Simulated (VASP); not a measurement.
# YHg2 (P1) in VASP: notebook

YHg2 is run at these levels: PBEsol; tasks: single point.

Everything below comes from runs of VASP 6.6.1. Logs are shortened: lines on timing, memory, paths and dates and some standing lists are left out, and cuts for length are marked.

### Step 1. The cell of the first run

The typed cell holds 3 atoms: a = 4.771 Å, b = 4.771 Å, c = 3.536 Å, α = 90.00°, β = 90.00°, γ = 120.00°.

### Step 2. Single point, PBEsol

INCAR

```
PREC = Accurate ; ENCUT = 500
EDIFF = 1E-6 ; ISMEAR = 1
SIGMA = 0.01 ; LREAL = F
LASPH = T ; NELM = 120
ALGO = Normal ; ISIF = 2
LWAVE = F ; LCHARG = F
GGA = PS ; NBANDS = 32
GGA_COMPAT = F
```

KPOINTS

```
regular mesh
0
Gamma
  5 5 6
```

POSCAR

```
YHg2
1.0
    4.7710000000      0.0000000000      0.0000000000
   -2.3855000000      4.1318100000      0.0000000000
    0.0000000000      0.0000000000      3.5360000000
Y Hg
1 2
Direct
    0.0003400000      0.9960400000      0.0090100000
    0.3336800000      0.6703700000      0.5007100000
    0.6654102468      0.3381004936      0.5036800000
```

Potentials or basis: VASP PAW PBE potentials, release 64 (Y_sv, Hg_sv_GW).

Started as:

```console
$ cat potpaw_PBE.64/Y_sv/POTCAR potpaw_PBE.64/Hg_sv_GW/POTCAR > POTCAR
$ mpirun -np 1 vasp_std > vasp.out
```

OUTCAR:

```text
PREC = Accurate
   ENCUT = 500
   EDIFF = 1E-6
   ISMEAR = 1
   LREAL = F
   LASPH = T
   NELM = 120
   ISIF = 2
   GGA = PS

 ion  position               nearest neighbor table
   1  0.000  0.996  0.009-   2 3.23   3 3.23   3 3.25   2 3.26   3 3.26   2 3.26   3 3.28   2 3.28
                             2 3.29   3 3.30   2 3.32   3 3.32
   2  0.334  0.670  0.501-   3 2.74   3 2.76   3 2.76   1 3.23   1 3.26   1 3.26   1 3.28   1 3.29
                             1 3.32
   3  0.665  0.338  0.504-   2 2.74   2 2.76   2 2.76   1 3.23   1 3.25   1 3.26   1 3.28   1 3.30
                             1 3.32

  LATTYP: Found a hexagonal cell.
 ALAT       =     4.7710000000
 C/A-ratio  =     0.7411444142

  Lattice vectors:

 A1 = (   4.7710000000,   0.0000000000,   0.0000000000)
 A2 = (  -2.3855000000,   4.1318100000,   0.0000000000)
 A3 = (   0.0000000000,   0.0000000000,   3.5360000000)

Analysis of symmetry for initial positions (statically):
=====================================================================
 Subroutine PRICEL returns:
 Original cell was already a primitive cell.

 Routine SETGRP: Setting up the symmetry group for a
 hexagonal supercell.

 Subroutine GETGRP returns: Found  1 space group operations
 (whereof  1 operations were pure point group operations)
 out of a pool of 24 trial point group operations.

The static configuration has the point symmetry C_1 .

Analysis of symmetry for dynamics (positions and initial velocities):
=====================================================================
 Subroutine PRICEL returns:
 Original cell was already a primitive cell.

 Routine SETGRP: Setting up the symmetry group for a
 hexagonal supercell.

 Subroutine GETGRP returns: Found  1 space group operations
 (whereof  1 operations were pure point group operations)
 out of a pool of 24 trial point group operations.

The dynamic configuration has the point symmetry C_1 .

 Subroutine INISYM returns: Found  1 space group operations
 (whereof  1 operations are pure point group operations),
 and found     1 'primitive' translations

----------------------------------------------------------------------------------------

                                     Primitive cell

  volume of cell :      69.7047

  direct lattice vectors                    reciprocal lattice vectors
     4.771000000  0.000000000  0.000000000     0.209599665  0.121012341  0.000000000
    -2.385500000  4.131810000  0.000000000     0.000000000  0.242024682  0.000000000
     0.000000000  0.000000000  3.536000000     0.000000000  0.000000000  0.282805430

  length of vectors
     4.771000000  4.771002424  3.536000000     0.242024805  0.242024682  0.282805430

  position of ions in fractional coordinates (direct lattice)
     0.000340000  0.996040000  0.009010000
     0.333680000  0.670370000  0.500710000
     0.665410247  0.338100494  0.503680000

  ion indices of the primitive-cell ions
   primitive index   ion index
                 1           1
                 2           2
                 3           3

----------------------------------------------------------------------------------------

 KPOINTS: regular mesh

Automatic generation of k-mesh.
 Grid dimensions read from file:
 generate k-points for:    5    5    6

 Generating k-lattice:

  Cartesian coordinates                     Fractional coordinates (reciprocal lattice)
     0.041919933  0.024202468  0.000000000     0.200000000  0.000000000  0.000000000
     0.000000000  0.048404936  0.000000000     0.000000000  0.200000000  0.000000000
     0.000000000  0.000000000  0.047134238     0.000000000  0.000000000  0.166666667

  Length of vectors
     0.048404961  0.048404936  0.047134238

  Shift w.r.t. Gamma in fractional coordinates (k-lattice)
     0.000000000  0.000000000  0.000000000

 Subroutine IBZKPT returns following result:
 ===========================================

 Found     76 irreducible k-points:

 Following reciprocal coordinates:
            Coordinates               Weight
  0.000000  0.000000  0.000000      1.000000
  0.200000  0.000000  0.000000      2.000000
  0.000000  0.200000  0.000000      2.000000
 -0.200000  0.200000  0.000000      2.000000
  0.400000  0.000000  0.000000      2.000000
  0.000000  0.400000  0.000000      2.000000
[... 16 lines left out ...]
 -0.400000  0.400000  0.166667      2.000000
 -0.400000 -0.000000  0.166667      2.000000
 [... further k-points ...]
   k-points           NKPTS =     76   k-points in BZ     NKDIM =     76   number of bands    NBANDS=     32
   number of dos      NEDOS =    301   number of ions     NIONS =      3
   total plane-waves  NPLWV =  36288
   dimension x,y,z NGX =    36 NGY =   36 NGZ =   28
   dimension x,y,z NGXF=    72 NGYF=   72 NGZF=   56
   ions per type =               1   2
   NGX,Y,Z   is equivalent  to a cutoff of  12.54, 12.54, 13.16 a.u.
   NGXF,Y,Z  is equivalent  to a cutoff of  25.09, 25.09, 26.33 a.u.
 SYSTEM =  unknown system
   PREC   = accura    normal or accurate (medium, high low for compatibility)
   ISTART =      0    job   : 0-new  1-cont  2-samecut
   ICHARG =      2    charge: 1-file 2-atom 10-const
   ISPIN  =      1    spin polarized calculation?
   LNONCOLLINEAR =      F non collinear calculations
   LSORBIT =      F    spin-orbit coupling
   LASPH  =      T    aspherical Exc in radial PAW
   ENCUT  =  500.0 eV  36.75 Ry    6.06 a.u.   8.70  8.70  6.45*2*pi/ulx,y,z
   NELM   =    120;   NELMIN=  2; NELMDL= -5     # of ELM steps
   EDIFF  = 0.1E-05   stopping-criterion for ELM
   LREAL  =      F    real-space projection
   EDIFFG = 0.1E-04   stopping-criterion for IOM
   NSW    =      0    number of steps for IOM
   IBRION =     -1    ionic relax: 0-MD 1-quasi-New 2-CG
   NFREE  =      0    steps in history (QN), initial steepest desc. (CG)
   ISIF   =      2    stress and relaxation
   ISYM   =      2    0-nonsym 1-usesym 2-fastsym
   POTIM  = 0.5000    time-step for ionic-motion
   TEBEG  =    0.0;   TEEND  =   0.0 temperature during run
   PSTRESS=    0.0 pullay stress
   NELECT =      51.0000    total number of electrons
   NUPDOWN=      -1.0000    fix difference up-down
   EMIN   =  10.00;   EMAX   =-10.00  energy-range for DOS
   EFERMI =   0.00;   METHOD = LEGACY
   ISMEAR =     1;   SIGMA  =   0.01  broadening in eV -4-tet -1-fermi 0-gaus
   EFERMI_NEDOS =   21; number of points for ismear=-14 and -15
   IALGO  =     38    algorithm
   IMIX   =      4    mixing-type and parameters
     AMIX     =   0.40;   BMIX     =  1.00
     AMIX_MAG =   1.60;   BMIX_MAG =  1.00
  volume/ion in A,a.u.               =      23.23       156.80
  Fermi-wavevector in a.u.,A,eV,Ry     =   1.475177  2.787681 29.608292  2.176148
  Thomas-Fermi vector in A             =   2.589858
   LORBIT       =      0    0 simple, 1 ext, 2 COOP (PROOUT), +10 PAW based schemes
   GGA     = PS    functional components
   LHFCALC =     F    Hartree Fock is set to
   AEXX    =    0.0000 exact exchange contribution
   IVDW    =     0    specifies the selected vdW correction
   LEPSILON=     F    determine dielectric tensor
   LRPA    =     F    only Hartree local field effects (RPA)
 non-spin polarized calculation
 Methfessel and Paxton  Order N= 1 SIGMA  =   0.01
  energy-cutoff  :      500.00
  volume of cell :       69.70
 maximum number of plane-waves:      1781
   NGX = 17   NGY = 17   NGZ = 13

 number of electron      50.9999996 magnetization

 Free energy of the ion-electron system (eV)
  ---------------------------------------------------
  ext. energy  EPLUGINS =         0.00000000
  ---------------------------------------------------
  free energy    TOTEN  =        -9.55880640 eV

  energy without entropy =       -9.55879167  energy(sigma->0) =       -9.55880149

 E-fermi :   6.1162     XC(G=0): -11.4245

 val. band max:        6.1131841463   @ k =   0.2000   0.0000   0.3333
 cond. band min:       6.1399769419   @ k =  -0.2000   0.2000   0.5000
 fundamental gap:      0.0267927957
 Fermi energy:         6.1161597248

 k-point     1 :       0.0000    0.0000    0.0000
  band No.  band energies     occupation
      1    -109.5308      2.00000
      2    -109.5230      2.00000
      3     -57.8528      2.00000
      4     -57.8474      2.00000
      5     -57.7809      2.00000
      6     -57.7641      2.00000
[... 24 lines left out ...]
     31      10.9304      0.00000
     32      10.9766      0.00000

 k-point     2 :       0.2000    0.0000    0.0000
  band No.  band energies     occupation
      1    -109.5302      2.00000
      2    -109.5236      2.00000
      3     -57.8543      2.00000
      4     -57.8409      2.00000
      5     -57.7793      2.00000
      6     -57.7652      2.00000
[... 24 lines left out ...]
     31       9.7229      0.00000
     32      12.1702      0.00000

 k-point     3 :       0.0000    0.2000    0.0000
  band No.  band energies     occupation
      1    -109.5302      2.00000
      2    -109.5236      2.00000
      3     -57.8537      2.00000
      4     -57.8416      2.00000
      5     -57.7793      2.00000
      6     -57.7653      2.00000
[... 24 lines left out ...]
     31       9.7189      0.00000
     32      12.1691      0.00000

 k-point     4 :      -0.2000    0.2000    0.0000
  band No.  band energies     occupation
      1    -109.5301      2.00000
      2    -109.5236      2.00000
      3     -57.8498      2.00000
      4     -57.8456      2.00000
      5     -57.7792      2.00000
      6     -57.7653      2.00000
[... 654 lines left out ...]
     31      10.3599      0.00000
     32      12.2353      0.00000

 k-point    23 :      -0.4000    0.4000    0.1667
  band No.  band energies     occupation
      1    -109.5285      2.00000
      2    -109.5252      2.00000
      3     -57.8528      2.00000
      4     -57.8305      2.00000
      5     -57.7771      2.00000
      6     -57.7763      2.00000
[... 24 lines left out ...]
     31      10.3557      0.00000
     32      12.2331      0.00000

 k-point    24 :      -0.4000   -0.0000    0.1667
  band No.  band energies     occupation
      1    -109.5287      2.00000
      2    -109.5250      2.00000
      3     -57.8569      2.00000
      4     -57.8258      2.00000
      5     -57.7775      2.00000
      6     -57.7771      2.00000
[... 24 lines left out ...]
     31      10.3623      0.00000
     32      12.2360      0.00000

 [... further k-points ...]

------------------------ aborting loop because EDIFF is reached ----------------------------------------

  FORCE on cell =-STRESS in cart. coord.  units (eV):
  Direction    XX          YY          ZZ          XY          YZ          ZX
  --------------------------------------------------------------------------------------
  -------------------------------------------------------------------------------------
  Total        0.4699261      0.3998659     -1.2886314     -0.0688759     -0.0122230      0.0052622
  in kB       10.8013528      9.1910046    -29.6194693     -1.5831278     -0.2809486      0.1209530
  external PRESSURE =      -3.2090373 kB  Pullay stress =       0.0000000 kB

 VOLUME and BASIS-vectors are now :
 -----------------------------------------------------------------------------
  energy-cutoff  :      500.00
  volume of cell :       69.70
      direct lattice vectors                 reciprocal lattice vectors
     4.771000000  0.000000000  0.000000000     0.209599665  0.121012341  0.000000000
    -2.385500000  4.131810000  0.000000000     0.000000000  0.242024682  0.000000000
     0.000000000  0.000000000  3.536000000     0.000000000  0.000000000  0.282805430

 POSITION                                       TOTAL-FORCE (eV/Angst)
 -----------------------------------------------------------------------------------
     -2.37443      4.11545      0.03186        -0.073072      0.107672     -0.062948
     -0.00718      2.76984      1.77051        -0.041631     -0.017975      0.028876
      2.36813      1.39697      1.78101         0.114703     -0.089698      0.034071
 -----------------------------------------------------------------------------------
    total drift:                                0.000205     -0.000490      0.000846

  FREE ENERGIE OF THE ION-ELECTRON SYSTEM (eV)
  ---------------------------------------------------
  free  energy   TOTEN  =        -9.5588064049 eV

  energy  without entropy=       -9.5587916671  energy(sigma->0) =       -9.55880149
```

Run time: 2.1 min. Hardware: 1 thread of Intel Xeon Platinum 8259CL at 2.50GHz (Skylake/Cascade Lake), shared host; peak memory 0.32 GiB.

Results:

```
Free energy            : -9.5588 eV
Pressure               : -0.3 GPa
Largest force          : 0.150 eV/Å
Band gap on the k mesh : zero (an odd number of electrons rules out a gap without spin polarisation)
```

Forces on the atoms (eV/Å):
```
Y   -0.073  0.108 -0.063
Hg  -0.042 -0.018  0.029
Hg   0.115 -0.090  0.034
```

Caveat: the PAW data sets were made with another functional, which shifts forces and pressure a little; spin-orbit coupling is left out, which moves the levels of the heavy elements.

### Step 3. Single point, PBEsol

INCAR

```
PREC     = Accurate       # precision mode
ENCUT    = 500            # plane-wave cutoff, eV
EDIFF    = 1E-6           # SCF threshold, eV
ISMEAR   = 1              # smearing method
SIGMA    = 0.01           # smearing width, eV
LREAL    = F              # projectors in reciprocal space
LASPH    = T              # aspherical terms in the spheres
NELM     = 120            # most SCF steps
ALGO     = Normal         # electronic algorithm
ISIF     = 2              # what is computed and relaxed
LWAVE    = F              # write WAVECAR
LCHARG   = T              # write CHGCAR
GGA      = PS             # functional
LELF     = T              # ELF
LVHAR    = T            
NBANDS   = 32             # bands
GGA_COMPAT= F
```

KPOINTS is that of step 2.

Edit POSCAR of step 2 so:

```diff
@@ -10,2 +10,2 @@
     0.3336800000      0.6703700000      0.5007100000
-    0.6654102468      0.3381004936      0.5036800000
+    0.6623849383      0.3320498766      0.5036800000
```

Potentials or basis: VASP PAW PBE potentials, release 64 (Y_sv, Hg_sv_GW).

Started as:

```console
$ cat potpaw_PBE.64/Y_sv/POTCAR potpaw_PBE.64/Hg_sv_GW/POTCAR > POTCAR
$ mpirun -np 1 vasp_std > vasp.out
```

Wall time 2.1 min (1 thread of Intel Xeon Platinum 8259CL at 2.50GHz (Skylake/Cascade Lake), shared host); peak memory 0.32 GiB.

It converged, with:

- Free energy: -9.5583 eV
- Pressure: -0.3 GPa
- Largest force: 0.202 eV/Å
- Band gap on the k mesh: zero (an odd number of electrons rules out a gap without spin polarisation)

Forces on the atoms (eV/Å):
```
Y   -0.075  0.066 -0.063
Hg  -0.036 -0.197  0.029
Hg   0.111  0.131  0.034
```

Stress tensor (GPa, compression positive):
```
 0.64 -0.16  0.02
-0.16  1.37  0.00
 0.02  0.00 -2.97
```

Levels at points of the mesh, in eV from the Fermi level:
```
           k point  band 22  band 23  band 24  band 25  band 26  band 27  band 28  band 29
(0.00, 0.00, 0.00)    -6.76    -6.71    -0.80    -0.76    -0.01     0.75     3.31     3.31
(0.00, 0.00, 0.50)    -6.27    -5.27    -3.58     1.17     1.22     2.34     2.35     3.02
```

Caveat: the PAW data sets were made with another functional, which shifts forces and pressure a little; spin-orbit coupling is left out, which moves the levels of the heavy elements.
